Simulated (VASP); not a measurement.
# Ta3Ru (Cmmm) in VASP: notebook, part 2 of 2

VASP 6.6.1. The steps go on from the part before.

**3. Single point, PBEsol (strain -0.015 along x and y, +0.030 along z)**

Input file INCAR:

```
ALGO = Fast
EDIFF = 1E-6
ENCUT = 520
GGA = PS
ISIF = 2
ISMEAR = 0
LASPH = True
LCHARG = False
LREAL = False
LWAVE = False
NBANDS = 32
NELM = 100
PREC = Accurate
SIGMA = 0.15
```

Input file KPOINTS:

```
k-points
0
Gamma
  18 18 6
```

Input file POSCAR:

```
Ta3Ru
1.0
    1.6101029577     -2.2832762459      0.0000000000
    1.6101029577      2.2832762459      0.0000000000
    0.0000000000      0.0000000000      9.0081454834
Ta Ru
3 1
Direct
    0.5000000000      0.5000000000      0.7635524492
    0.0000000000      0.0000000000      0.5000000000
    0.5000000000      0.5000000000      0.2364475508
    0.0000000000      0.0000000000      0.0000000000
```

Potentials or basis: VASP PAW PBE potentials, release 64 (Ta_pv, Ru_pv).

Command:

```sh
> cat potpaw_PBE.64/Ta_pv/POTCAR potpaw_PBE.64/Ru_pv/POTCAR > POTCAR
> mpirun -np 1 vasp_std > vasp.out
```

OUTCAR:

```text
EDIFF = 1E-6
   ENCUT = 520
   GGA = PS
   ISIF = 2
   ISMEAR = 0
   LASPH = True
   LREAL = False
   NELM = 100
   PREC = Accurate

 ion  position               nearest neighbor table
   1  0.500  0.500  0.764-   4 2.67   4 2.67   2 2.87   2 2.87   4 3.12   4 3.12   2 3.29   2 3.29

   2  0.000  0.000  0.500-   1 2.87   3 2.87   1 2.87   3 2.87   1 3.29   3 3.29   1 3.29   3 3.29

   3  0.500  0.500  0.236-   4 2.67   4 2.67   2 2.87   2 2.87   4 3.12   4 3.12   2 3.29   2 3.29

   4  0.000  0.000  0.000-   1 2.67   3 2.67   1 2.67   3 2.67   1 3.12   3 3.12   1 3.12   3 3.12

  LATTYP: Found a base centered orthorhombic cell.
 ALAT       =     3.2202059154
 B/A-ratio  =     1.4180933182
 C/A-ratio  =     2.7973818197

  Lattice vectors:

 A1 = (   1.6101029577,  -2.2832762459,   0.0000000000)
 A2 = (   1.6101029577,   2.2832762459,   0.0000000000)
 A3 = (   0.0000000000,   0.0000000000,   9.0081454834)

Analysis of symmetry for initial positions (statically):
=====================================================================
 Subroutine PRICEL returns:
 Original cell was already a primitive cell.

 Routine SETGRP: Setting up the symmetry group for a
 base centered orthorhombic supercell.

 Subroutine GETGRP returns: Found  8 space group operations
 (whereof  8 operations were pure point group operations)
 out of a pool of  8 trial point group operations.

The static configuration has the point symmetry D_2h.

Analysis of symmetry for dynamics (positions and initial velocities):
=====================================================================
 Subroutine PRICEL returns:
 Original cell was already a primitive cell.

 Routine SETGRP: Setting up the symmetry group for a
 base centered orthorhombic supercell.

 Subroutine GETGRP returns: Found  8 space group operations
 (whereof  8 operations were pure point group operations)
 out of a pool of  8 trial point group operations.

The dynamic configuration has the point symmetry D_2h.

 Subroutine INISYM returns: Found  8 space group operations
 (whereof  8 operations are pure point group operations),
 and found     1 'primitive' translations

----------------------------------------------------------------------------------------

                                     Primitive cell

  volume of cell :      66.2335

  direct lattice vectors                    reciprocal lattice vectors
     1.610102958 -2.283276246  0.000000000     0.310539148 -0.218983577  0.000000000
     1.610102958  2.283276246  0.000000000     0.310539148  0.218983577  0.000000000
     0.000000000  0.000000000  9.008145483     0.000000000  0.000000000  0.111010641

  length of vectors
     2.793882952  2.793882952  9.008145483     0.379984696  0.379984696  0.111010641

  position of ions in fractional coordinates (direct lattice)
     0.500000000  0.500000000  0.763552449
     0.000000000  0.000000000  0.500000000
     0.500000000  0.500000000  0.236447551
     0.000000000  0.000000000  0.000000000

  ion indices of the primitive-cell ions
   primitive index   ion index
[... 24 lines left out ...]
     0.000000000  0.000000000  0.000000000

 Subroutine IBZKPT returns following result:
 ===========================================

 Found    364 irreducible k-points:

 Following reciprocal coordinates:
            Coordinates               Weight
  0.000000  0.000000  0.000000      1.000000
  0.055556 -0.000000  0.000000      4.000000
  0.111111 -0.000000  0.000000      4.000000
  0.166667  0.000000  0.000000      4.000000
  0.222222 -0.000000  0.000000      4.000000
  0.277778  0.000000  0.000000      4.000000
[... 16 lines left out ...]
 -0.277778  0.055556  0.000000      4.000000
 -0.222222  0.055556  0.000000      4.000000
 [... further k-points ...]
   k-points           NKPTS =    364   k-points in BZ     NKDIM =    364   number of bands    NBANDS=     32
   number of dos      NEDOS =    301   number of ions     NIONS =      4
   total plane-waves  NPLWV =  40320
   dimension x,y,z NGX =    24 NGY =   24 NGZ =   70
   dimension x,y,z NGXF=    48 NGYF=   48 NGZF=  140
   ions per type =               3   1
   NGX,Y,Z   is equivalent  to a cutoff of  14.28, 14.28, 12.92 a.u.
   NGXF,Y,Z  is equivalent  to a cutoff of  28.56, 28.56, 25.84 a.u.
 SYSTEM =  unknown system
   PREC   = accura    normal or accurate (medium, high low for compatibility)
   ISTART =      0    job   : 0-new  1-cont  2-samecut
   ICHARG =      2    charge: 1-file 2-atom 10-const
   ISPIN  =      1    spin polarized calculation?
   LNONCOLLINEAR =      F non collinear calculations
   LSORBIT =      F    spin-orbit coupling
   LASPH  =      T    aspherical Exc in radial PAW
   ENCUT  =  520.0 eV  38.22 Ry    6.18 a.u.   5.19  5.19 16.75*2*pi/ulx,y,z
   NELM   =    100;   NELMIN=  2; NELMDL= -5     # of ELM steps
   EDIFF  = 0.1E-05   stopping-criterion for ELM
   LREAL  =      F    real-space projection
   EDIFFG = 0.1E-04   stopping-criterion for IOM
   NSW    =      0    number of steps for IOM
   IBRION =     -1    ionic relax: 0-MD 1-quasi-New 2-CG
   NFREE  =      0    steps in history (QN), initial steepest desc. (CG)
   ISIF   =      2    stress and relaxation
   ISYM   =      2    0-nonsym 1-usesym 2-fastsym
   POTIM  = 0.5000    time-step for ionic-motion
   TEBEG  =    0.0;   TEEND  =   0.0 temperature during run
   PSTRESS=    0.0 pullay stress
   NELECT =      47.0000    total number of electrons
   NUPDOWN=      -1.0000    fix difference up-down
   EMIN   =  10.00;   EMAX   =-10.00  energy-range for DOS
   EFERMI =   0.00;   METHOD = LEGACY
   ISMEAR =     0;   SIGMA  =   0.15  broadening in eV -4-tet -1-fermi 0-gaus
   EFERMI_NEDOS =   21; number of points for ismear=-14 and -15
   IALGO  =     68    algorithm
   IMIX   =      4    mixing-type and parameters
     AMIX     =   0.40;   BMIX     =  1.00
     AMIX_MAG =   1.60;   BMIX_MAG =  1.00
  volume/ion in A,a.u.               =      16.56       111.74
  Fermi-wavevector in a.u.,A,eV,Ry     =   1.460209  2.759394 29.010474  2.132210
  Thomas-Fermi vector in A             =   2.576685
   LORBIT       =      0    0 simple, 1 ext, 2 COOP (PROOUT), +10 PAW based schemes
   GGA     = PS    functional components
   LHFCALC =     F    Hartree Fock is set to
   AEXX    =    0.0000 exact exchange contribution
   IVDW    =     0    specifies the selected vdW correction
   LEPSILON=     F    determine dielectric tensor
   LRPA    =     F    only Hartree local field effects (RPA)
 non-spin polarized calculation
 RMM-DIIS sequential band-by-band and
 Gauss-broadening in eV      SIGMA  =   0.15
  energy-cutoff  :      520.00
  volume of cell :       66.23
 maximum number of plane-waves:      1806
 NGX is ok and might be reduce to    24
   NGX = 11   NGY = 11   NGZ = 33

 number of electron      47.0000009 magnetization

 Free energy of the ion-electron system (eV)
  ---------------------------------------------------
  ext. energy  EPLUGINS =         0.00000000
  ---------------------------------------------------
  free energy    TOTEN  =       -48.18044613 eV

  energy without entropy =      -48.13272934  energy(sigma->0) =      -48.15658773

 E-fermi :   7.1695     XC(G=0): -13.1524

 val. band max:        7.1686599204   @ k =   0.3889   0.1667   0.1667
 cond. band min:       7.1715000831   @ k =   0.4444   0.3889   0.3333
 fundamental gap:      0.0028401626
 Fermi energy:         7.1694771559

 k-point     1 :       0.0000    0.0000    0.0000
  band No.  band energies     occupation
      1     -35.6611      2.00000
      2     -35.4679      2.00000
      3     -35.2609      2.00000
      4     -27.0967      2.00000
      5     -26.8424      2.00000
      6     -26.3211      2.00000
[... 829 lines left out ...]
     31      10.5685      0.00000
     32      11.0446      0.00000

 [... further k-points ...]

------------------------ aborting loop because EDIFF is reached ----------------------------------------

  FORCE on cell =-STRESS in cart. coord.  units (eV):
  Direction    XX          YY          ZZ          XY          YZ          ZX
  --------------------------------------------------------------------------------------
  -------------------------------------------------------------------------------------
  Total        0.3069585      1.4908183     -1.9158393      0.0000000      0.0000000      0.0000000
  in kB        7.4252782     36.0626647    -46.3438570      0.0000000      0.0000000      0.0000000
  external PRESSURE =      -0.9519714 kB  Pullay stress =       0.0000000 kB

 VOLUME and BASIS-vectors are now :
 -----------------------------------------------------------------------------
  energy-cutoff  :      520.00
  volume of cell :       66.23
      direct lattice vectors                 reciprocal lattice vectors
     1.610102958 -2.283276246  0.000000000     0.310539148 -0.218983577  0.000000000
     1.610102958  2.283276246  0.000000000     0.310539148  0.218983577  0.000000000
     0.000000000  0.000000000  9.008145483     0.000000000  0.000000000  0.111010641

 POSITION                                       TOTAL-FORCE (eV/Angst)
 -----------------------------------------------------------------------------------
      1.61010      0.00000      6.87819         0.000000      0.000000      0.065469
      0.00000      0.00000      4.50407        -0.000000      0.000000      0.000000
      1.61010      0.00000      2.12995        -0.000000      0.000000     -0.065469
      0.00000      0.00000      0.00000        -0.000000      0.000000      0.000000
 -----------------------------------------------------------------------------------
    total drift:                                0.000000     -0.000000     -0.000000

  FREE ENERGIE OF THE ION-ELECTRON SYSTEM (eV)
  ---------------------------------------------------
  free  energy   TOTEN  =       -48.1804461307 eV

  energy  without entropy=      -48.1327293386  energy(sigma->0) =      -48.15658773
```

OSZICAR:

```text
N       E                     dE             d eps       ncg     rms          rms(c)
DAV:   1     0.481316279206E+03    0.48132E+03   -0.25858E+04 23296   0.153E+03
DAV:   2    -0.328474437134E+02   -0.51416E+03   -0.49647E+03 25880   0.474E+02
DAV:   3    -0.507290716385E+02   -0.17882E+02   -0.17166E+02 28976   0.845E+01
DAV:   4    -0.510515680602E+02   -0.32250E+00   -0.32088E+00 27024   0.107E+01
DAV:   5    -0.510600531351E+02   -0.84851E-02   -0.84810E-02 29496   0.148E+00    0.301E+01
RMM:   6    -0.548443426089E+02   -0.37843E+01   -0.16041E+01 27515   0.192E+01    0.195E+01
RMM:   7    -0.494409846377E+02    0.54034E+01   -0.62479E+00 26418   0.120E+01    0.132E+01
RMM:   8    -0.481765921510E+02    0.12644E+01   -0.14951E+00 23990   0.722E+00    0.290E+00
RMM:   9    -0.481842157645E+02   -0.76236E-02   -0.20781E-01 28520   0.190E+00    0.224E+00
RMM:  10    -0.482413988339E+02   -0.57183E-01   -0.10354E-01 26717   0.161E+00    0.232E+00
RMM:  11    -0.481821447170E+02    0.59254E-01   -0.41392E-02 26423   0.101E+00    0.517E-01
RMM:  12    -0.481804181827E+02    0.17265E-02   -0.12783E-02 29605   0.389E-01    0.138E-01
RMM:  13    -0.481804300201E+02   -0.11837E-04   -0.20571E-03 31396   0.179E-01    0.705E-02
RMM:  14    -0.481804609335E+02   -0.30913E-04   -0.53432E-04 31198   0.917E-02    0.446E-02
RMM:  15    -0.481804460472E+02    0.14886E-04   -0.97491E-05 31149   0.403E-02    0.140E-02
RMM:  16    -0.481804458254E+02    0.22176E-06   -0.19336E-05 27641   0.179E-02    0.622E-03
RMM:  17    -0.481804461307E+02   -0.30526E-06   -0.33237E-06 22015   0.791E-03
   1 F= -.48180446E+02 E0= -.48156588E+02  d E =-.477168E-01
```

stdout:

```text
POSCAR found type information on POSCAR TaRu
 POSCAR found :  2 types and       4 ions
 scaLAPACK will be used
 -----------------------------------------------------------------------------
|                                                                             |
|                                                                             |
|     You enforced a specific xc type in the INCAR file but a different       |
|     I HOPE YOU KNOW WHAT YOU ARE DOING!                                     |
|                                                                             |
 -----------------------------------------------------------------------------

 LDA part: xc-table for (Slater+PW92), standard interpolation
 POSCAR, INCAR and KPOINTS ok, starting setup
 FFT: planning ... GRIDC
 FFT: planning ... GRID_SOFT
 FFT: planning ... GRID
 WAVECAR not read
 entering main loop
WARNING in EDDRMM: call to ZHEGV failed, returncode =   6  3     32
```

It took 6.9 min on 1 thread of Intel Xeon 6975P-C (Granite Rapids), shared host; peak memory 0.7 GiB.

Results:

```yaml
Free_energy: -48.1804 eV
Pressure: -0.1 GPa
Largest_force: 0.065 eV/Å
Band_gap_on_the_k_mesh: zero (an odd number of electrons rules out a gap without spin polarisation)
```

Forces on the atoms (eV/Å):
```
Ta   0.000  0.000  0.065
Ta   0.000  0.000  0.000
Ta   0.000  0.000 -0.065
Ru   0.000  0.000  0.000
```

Caveat: the cell differs from its parent crystal (strain -0.015 along x and y, +0.030 along z); the stress differs along the axes, from -5 to 4 GPa; the PAW data sets were made with another functional, which shifts forces and pressure a little; spin-orbit coupling is left out, which moves the levels of the heavy elements.
